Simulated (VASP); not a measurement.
# Al2Mo3C (P4_132) in VASP: electric field gradients with r2SCAN

Aim: the electric field gradients of Al2Mo3C with r2SCAN.

Everything below comes from runs of VASP 6.6.1. Logs are shortened: lines on timing, memory, paths and dates and some standing lists are left out, and cuts for length are marked.

## Step 1: The cell of the first run

Symmetry: P4_132, No. 213, cubic system. Conventional cell: a = 6.854 Å, b = 6.854 Å, c = 6.854 Å, α = 90.00°, β = 90.00°, γ = 90.00°. Al (site symmetry 3) has 3 Al at 2.55 Å and 9 Mo at 2.82 to 2.91 Å and 3 C at 3.33 Å within 3.4 Å. Mo (site symmetry 2) has 2 C at 2.15 Å within 2.8 Å. Within 2.8 Å of C (site symmetry 32) lie 6 Mo at 2.15 Å.

## Step 2: Electric field gradients, r2SCAN

Contents of POSCAR:

```
Al2Mo3C
1.0
    6.8535997800      0.0000000000      0.0000000000
    0.0000000000      6.8535997800      0.0000000000
    0.0000000000      0.0000000000      6.8535997800
Al Mo C
8 12 4
Direct
    0.5668170700      0.4331829300      0.9331829300
    0.6831829300      0.6831829300      0.6831829300
    0.9331829300      0.5668170700      0.4331829300
    0.4331829300      0.9331829300      0.5668170700
    0.1831829300      0.8168170700      0.3168170700
    0.8168170700      0.3168170700      0.1831829300
    0.3168170700      0.1831829300      0.8168170700
    0.0668170700      0.0668170700      0.0668170700
    0.6250000000      0.2984252900      0.5484252900
    0.7015747100      0.0484252900      0.8750000000
    0.5484252900      0.6250000000      0.2984252900
    0.9515747100      0.3750000000      0.7984252900
    0.2984252900      0.5484252900      0.6250000000
    0.4515747100      0.1250000000      0.2015747100
    0.0484252900      0.8750000000      0.7015747100
    0.7984252900      0.9515747100      0.3750000000
    0.2015747100      0.4515747100      0.1250000000
    0.8750000000      0.7015747100      0.0484252900
    0.3750000000      0.7984252900      0.9515747100
    0.1250000000      0.2015747100      0.4515747100
    0.8750000000      0.1250000000      0.6250000000
    0.1250000000      0.6250000000      0.8750000000
    0.6250000000      0.8750000000      0.1250000000
    0.3750000000      0.3750000000      0.3750000000
```

Contents of INCAR.step1:

```
PREC = Accurate
ENCUT = 520
ISMEAR = -1
SIGMA = 0.05
LREAL = Auto
LASPH = True
NELM = 100
NBANDS = 122
GGA = PE
ALGO = Normal
EDIFF = 1E-4
LWAVE = True
LCHARG = False
```

Contents of INCAR.step2:

```
PREC = Accurate
ENCUT = 520
EDIFF = 1E-8
ISMEAR = -1
SIGMA = 0.05
LREAL = Auto
LASPH = True
NELM = 100
ALGO = Normal
ISIF = 2
LWAVE = False
LCHARG = False
METAGGA = R2SCAN
LMIXTAU = True
LEFG = True
NBANDS = 122
ISTART = 1
```

Contents of KPOINTS:

```
Automatic mesh
0
Gamma
  5 5 5
```

Potentials or basis: VASP PAW PBE potentials, release 64 (Al, Mo_sv, C).

On the command line:

```
$ cat potpaw_PBE.64/Al/POTCAR potpaw_PBE.64/Mo_sv/POTCAR potpaw_PBE.64/C/POTCAR > POTCAR
$ cp INCAR.step1 INCAR
$ mpirun -np 1 vasp_std > vasp.out
$ cp INCAR.step2 INCAR
$ mpirun -np 1 vasp_std > vasp.out
```

OUTCAR:

```text
PREC = Accurate
   ENCUT = 520
   EDIFF = 1E-8
   ISMEAR = -1
   LREAL = Auto
   LASPH = True
   NELM = 100
   ISIF = 2
   METAGGA = R2SCAN
   ISTART = 1

 ion  position               nearest neighbor table
   1  0.567  0.433  0.933-   2 2.55   6 2.55   7 2.55   9 2.82  10 2.82  12 2.82  11 2.83  17 2.83
                            19 2.83  13 2.91  18 2.91  14 2.91
   2  0.683  0.683  0.683-   1 2.55   3 2.55   4 2.55   9 2.82  11 2.82  13 2.82  10 2.83  15 2.83
                            18 2.83  16 2.91  12 2.91  19 2.91
   3  0.933  0.567  0.433-   2 2.55   5 2.55   6 2.55  11 2.82  16 2.82  18 2.82  12 2.83  13 2.83
                            20 2.83  17 2.91  15 2.91   9 2.91
   4  0.433  0.933  0.567-   2 2.55   5 2.55   7 2.55  13 2.82  15 2.82  19 2.82   9 2.83  16 2.83
                            14 2.83  11 2.91  10 2.91  20 2.91
   5  0.183  0.817  0.317-   3 2.55   4 2.55   8 2.55  15 2.82  16 2.82  20 2.82  17 2.83  19 2.83
                            11 2.83  18 2.91  14 2.91  13 2.91
   6  0.817  0.317  0.183-   1 2.55   3 2.55   8 2.55  12 2.82  17 2.82  18 2.82  16 2.83   9 2.83
                            14 2.83  11 2.91  10 2.91  20 2.91
   7  0.317  0.183  0.817-   1 2.55   4 2.55   8 2.55  10 2.82  14 2.82  19 2.82  12 2.83  13 2.83
                            20 2.83  17 2.91   9 2.91  15 2.91
   8  0.067  0.067  0.067-   5 2.55   6 2.55   7 2.55  14 2.82  17 2.82  20 2.82  10 2.83  18 2.83
                            15 2.83  16 2.91  19 2.91  12 2.91
   9  0.625  0.298  0.548-  21 2.15  24 2.15   1 2.82   2 2.82   4 2.83   6 2.83  11 2.87  12 2.87
[... 13 lines left out ...]
  16  0.798  0.952  0.375-  21 2.15  23 2.15   3 2.82   5 2.82   4 2.83   6 2.83  18 2.87  20 2.87
                            11 2.87  15 2.87   2 2.91   8 2.91  14 2.91   9 2.91
  17  0.202  0.452  0.125-  22 2.15  24 2.15   6 2.82   8 2.82   1 2.83   5 2.83  18 2.87  20 2.87
                            12 2.87  14 2.87   7 2.91   3 2.91  19 2.91  11 2.91
  18  0.875  0.702  0.048-  23 2.15  22 2.15   3 2.82   6 2.82   2 2.83   8 2.83  11 2.87  12 2.87
                            16 2.87  17 2.87   1 2.91   5 2.91  10 2.91  15 2.91
  19  0.375  0.798  0.952-  22 2.15  23 2.15   4 2.82   7 2.82   5 2.83   1 2.83  14 2.87  15 2.87
                            10 2.87  13 2.87   2 2.91   8 2.91  11 2.91  17 2.91
  20  0.125  0.202  0.452-  24 2.15  21 2.15   5 2.82   8 2.82   7 2.83   3 2.83  14 2.87  15 2.87
                            16 2.87  17 2.87   4 2.91   6 2.91  12 2.91  13 2.91
  21  0.875  0.125  0.625-   9 2.15  10 2.15  15 2.15  16 2.15  12 2.15  20 2.15
  22  0.125  0.625  0.875-  12 2.15  13 2.15  17 2.15  19 2.15  18 2.15  15 2.15
  23  0.625  0.875  0.125-  10 2.15  14 2.15  16 2.15  18 2.15  11 2.15  19 2.15
  24  0.375  0.375  0.375-  11 2.15  13 2.15  17 2.15  20 2.15   9 2.15  14 2.15

  LATTYP: Found a simple cubic cell.
 ALAT       =     6.8535997800

  Lattice vectors:

 A1 = (   6.8535997800,   0.0000000000,   0.0000000000)
 A2 = (   0.0000000000,   6.8535997800,   0.0000000000)
 A3 = (   0.0000000000,   0.0000000000,   6.8535997800)

Analysis of symmetry for initial positions (statically):
=====================================================================
 Subroutine PRICEL returns:
 Original cell was already a primitive cell.

 Routine SETGRP: Setting up the symmetry group for a
 simple cubic supercell.

 Subroutine GETGRP returns: Found 24 space group operations
 (whereof  3 operations were pure point group operations)
 out of a pool of 48 trial point group operations.

The static configuration has the point symmetry C_3 .
 The point group associated with its full space group is O   .

Analysis of symmetry for dynamics (positions and initial velocities):
=====================================================================
 Subroutine PRICEL returns:
 Original cell was already a primitive cell.

 Routine SETGRP: Setting up the symmetry group for a
 simple cubic supercell.

 Subroutine GETGRP returns: Found 24 space group operations
 (whereof  3 operations were pure point group operations)
 out of a pool of 48 trial point group operations.

The dynamic configuration has the point symmetry C_3 .
 The point group associated with its full space group is O   .

 Subroutine INISYM returns: Found 24 space group operations
 (whereof  3 operations are pure point group operations),
 and found     1 'primitive' translations

[... 136 lines left out ...]
   EMIN   =  10.00;   EMAX   =-10.00  energy-range for DOS
   EFERMI =   0.00;   METHOD = LEGACY
   ISMEAR =    -1;   SIGMA  =   0.05  broadening in eV -4-tet -1-fermi 0-gaus
   EFERMI_NEDOS =   21; number of points for ismear=-14 and -15
   IALGO  =     38    algorithm
   IMIX   =      4    mixing-type and parameters
     AMIX     =   0.40;   BMIX     =  1.00
     AMIX_MAG =   1.60;   BMIX_MAG =  1.00
  volume/ion in A,a.u.               =      13.41        90.52
  Fermi-wavevector in a.u.,A,eV,Ry     =   1.415285  2.674501 27.252896  2.003031
  Thomas-Fermi vector in A             =   2.536739
   LORBIT       =      0    0 simple, 1 ext, 2 COOP (PROOUT), +10 PAW based schemes
   METAGGA = R2SCAN    functional components
   LHFCALC =     F    Hartree Fock is set to
   AEXX    =    0.0000 exact exchange contribution
   IVDW    =     0    specifies the selected vdW correction
   LEPSILON=     F    determine dielectric tensor
   LRPA    =     F    only Hartree local field effects (RPA)
 non-spin polarized calculation
  energy-cutoff  :      520.00
  volume of cell :      321.93
 maximum number of plane-waves:      8709
 NGX is ok and might be reduce to    54
   NGX = 25   NGY = 25   NGZ = 25

 number of electron     207.9999997 magnetization

 Free energy of the ion-electron system (eV)
  ---------------------------------------------------
  ext. energy  EPLUGINS =         0.00000000
  ---------------------------------------------------
  free energy    TOTEN  =      -411.60551467 eV

  energy without entropy =     -411.47359611  energy(sigma->0) =     -411.53955539

 E-fermi :  11.4516     XC(G=0): -13.5265

 val. band max:       11.4473984017   @ k =   0.2000   0.2000   0.0000
 cond. band min:      11.4768832235   @ k =   0.4000   0.2000   0.2000
 fundamental gap:      0.0294848218
 Fermi energy:        11.4516239464

 k-point     1 :       0.0000    0.0000    0.0000
  band No.  band energies     occupation
      1     -51.7765      2.00000
      2     -51.6883      2.00000
      3     -51.6883      2.00000
      4     -51.6883      2.00000
      5     -51.6843      2.00000
      6     -51.6843      2.00000
[... 1179 lines left out ...]
    115      12.4327      0.00000
    116      12.4673      0.00000
 [bands above 116 left out]

------------------------ aborting loop because EDIFF is reached ----------------------------------------

  FORCE on cell =-STRESS in cart. coord.  units (eV):
  Direction    XX          YY          ZZ          XY          YZ          ZX
  --------------------------------------------------------------------------------------
  -------------------------------------------------------------------------------------
  Total        0.7332804      0.7332804      0.7332804     -0.0000000      0.0000000      0.0000000
  in kB        3.6494250      3.6494250      3.6494250     -0.0000000      0.0000000      0.0000000
  external PRESSURE =       3.6494250 kB  Pullay stress =       0.0000000 kB

 VOLUME and BASIS-vectors are now :
 -----------------------------------------------------------------------------
  energy-cutoff  :      520.00
  volume of cell :      321.93
      direct lattice vectors                 reciprocal lattice vectors
     6.853599780  0.000000000  0.000000000     0.145908724  0.000000000  0.000000000
     0.000000000  6.853599780  0.000000000     0.000000000  0.145908724  0.000000000
     0.000000000  0.000000000  6.853599780     0.000000000  0.000000000  0.145908724

 POSITION                                       TOTAL-FORCE (eV/Angst)
 -----------------------------------------------------------------------------------
      3.88474      2.96886      6.39566         0.004928     -0.004928     -0.004928
      4.68226      4.68226      4.68226        -0.004928     -0.004928     -0.004928
      6.39566      3.88474      2.96886        -0.004928      0.004928     -0.004928
      2.96886      6.39566      3.88474        -0.004928     -0.004928      0.004928
      1.25546      5.59814      2.17134        -0.004928      0.004928      0.004928
      5.59814      2.17134      1.25546         0.004928      0.004928     -0.004928
[... 16 lines left out ...]
      4.28350      5.99690      0.85670         0.000000      0.000000      0.000000
      2.57010      2.57010      2.57010         0.000000      0.000000      0.000000
 -----------------------------------------------------------------------------------
    total drift:                               -0.000000      0.000000      0.000000

  FREE ENERGIE OF THE ION-ELECTRON SYSTEM (eV)
  ---------------------------------------------------
  free  energy   TOTEN  =      -411.6055146722 eV

  energy  without entropy=     -411.4735961058  energy(sigma->0) =     -411.53955539

 Electric field gradients (V/A^2)
---------------------------------------------------------------------
 ion       V_xx      V_yy      V_zz      V_xy      V_xz      V_yz
---------------------------------------------------------------------
   1      -0.000    -0.000     0.000     3.321     3.321    -3.321
   2      -0.000    -0.000     0.000    -3.321    -3.321    -3.321
   3      -0.000     0.000     0.000     3.321    -3.321     3.321
   4      -0.000     0.000    -0.000    -3.321     3.321     3.321
   5      -0.000    -0.000     0.000     3.321     3.321    -3.321
   6      -0.000    -0.000     0.000    -3.321     3.321     3.321
[... 16 lines left out ...]
  23      -0.000    -0.000     0.000     4.829    -4.829     4.829
  24      -0.000    -0.000     0.000    -4.829    -4.829    -4.829
---------------------------------------------------------------------

 Electric field gradients after diagonalization (V/A^2)
 (convention: |V_zz| > |V_xx| > |V_yy|)
----------------------------------------------------------------------
 ion       V_xx      V_yy      V_zz     asymmetry (V_yy - V_xx)/ V_zz
----------------------------------------------------------------------
   1       3.321     3.321    -6.643       0.000
   2       3.321     3.321    -6.643       0.000
   3       3.321     3.321    -6.643       0.000
   4       3.321     3.321    -6.643       0.000
   5       3.321     3.321    -6.643       0.000
   6       3.321     3.321    -6.643       0.000
[... 16 lines left out ...]
  23       4.829     4.829    -9.658       0.000
  24       4.829     4.829    -9.658       0.000
----------------------------------------------------------------------

           NMR quadrupolar parameters

 Cq : quadrupolar parameter    Cq=e*Q*V_zz/h
 eta: asymmetry parameters     (V_yy - V_xx)/ V_zz
 Q  : nuclear electric quadrupole moment in mb (millibarn)
----------------------------------------------------------------------
 ion       Cq(MHz)       eta       Q (mb)
----------------------------------------------------------------------
   1      -0.016       0.000       1.000
   2      -0.016       0.000       1.000
   3      -0.016       0.000       1.000
   4      -0.016       0.000       1.000
   5      -0.016       0.000       1.000
   6      -0.016       0.000       1.000
[... 16 lines left out ...]
  23      -0.023       0.000       1.000
  24      -0.023       0.000       1.000
----------------------------------------------------------------------
```

Run time: 19 min. Hardware: 1 thread of Intel Xeon 6975P-C (Granite Rapids), shared host; peak memory 0.57 GiB.

What came out:

| Property | Result |
| --- | --- |
| Free energy | -411.6055 eV |
| Pressure | 0.4 GPa |
| Largest force | 0.016 eV/Å |
| Band gap on the k mesh | zero (band 104 reaches 11.51 eV, above the bottom of band 105 at 11.22 eV) |

Forces in eV/Å, atoms in the order of the input:
```
Al   0.005 -0.005 -0.005
Al  -0.005 -0.005 -0.005
Al  -0.005  0.005 -0.005
Al  -0.005 -0.005  0.005
Al  -0.005  0.005  0.005
Al   0.005  0.005 -0.005
Al   0.005 -0.005  0.005
Al   0.005  0.005  0.005
Mo   0.000  0.011  0.011
Mo  -0.011  0.011  0.000
Mo   0.011  0.000  0.011
Mo  -0.011  0.000  0.011
Mo   0.011  0.011  0.000
Mo  -0.011  0.000 -0.011
Mo   0.011  0.000 -0.011
Mo   0.011 -0.011  0.000
Mo  -0.011 -0.011  0.000
Mo   0.000 -0.011  0.011
Mo   0.000  0.011 -0.011
Mo   0.000 -0.011 -0.011
C    0.000  0.000  0.000
C    0.000  0.000  0.000
C    0.000  0.000  0.000
C    0.000  0.000  0.000
```

Levels at points of the mesh, in eV from the Fermi level:
```csv
k point,band 100,band 101,band 102,band 103,band 104,band 105,band 106,band 107,band 108,band 109
"(0.00, 0.00, 0.00)",-0.95,-0.95,-0.39,-0.39,-0.39,-0.23,0.22,0.22,0.22,0.44
```

Electric field gradients, principal values (V/Å²):
| atom | least | middle | greatest (by size) |
| --- | --- | --- | --- |
| 1 Al | 3.321 | 3.321 | -6.643 |
| 2 Al | 3.321 | 3.321 | -6.643 |
| 3 Al | 3.321 | 3.321 | -6.643 |
| 4 Al | 3.321 | 3.321 | -6.643 |
| 5 Al | 3.321 | 3.321 | -6.643 |
| 6 Al | 3.321 | 3.321 | -6.643 |
| 7 Al | 3.321 | 3.321 | -6.643 |
| 8 Al | 3.321 | 3.321 | -6.643 |
| 9 Mo | 13.502 | 126.433 | -139.935 |
| 10 Mo | 13.502 | 126.433 | -139.935 |
| 11 Mo | 13.502 | 126.433 | -139.935 |
| 12 Mo | 13.502 | 126.433 | -139.935 |
| 13 Mo | 13.502 | 126.433 | -139.935 |
| 14 Mo | 13.502 | 126.433 | -139.935 |
| 15 Mo | 13.502 | 126.433 | -139.935 |
| 16 Mo | 13.502 | 126.433 | -139.935 |
| 17 Mo | 13.502 | 126.433 | -139.935 |
| 18 Mo | 13.502 | 126.433 | -139.935 |
| 19 Mo | 13.502 | 126.433 | -139.935 |
| 20 Mo | 13.502 | 126.433 | -139.935 |
| 21 C | 4.829 | 4.829 | -9.658 |
| 22 C | 4.829 | 4.829 | -9.658 |
| 23 C | 4.829 | 4.829 | -9.658 |
| 24 C | 4.829 | 4.829 | -9.658 |

Caveat: without QUAD_EFG the Cq values of the log hold for a quadrupole moment of 1 mb, not for the nuclei; the PAW data sets were made with another functional, which shifts forces and pressure a little.
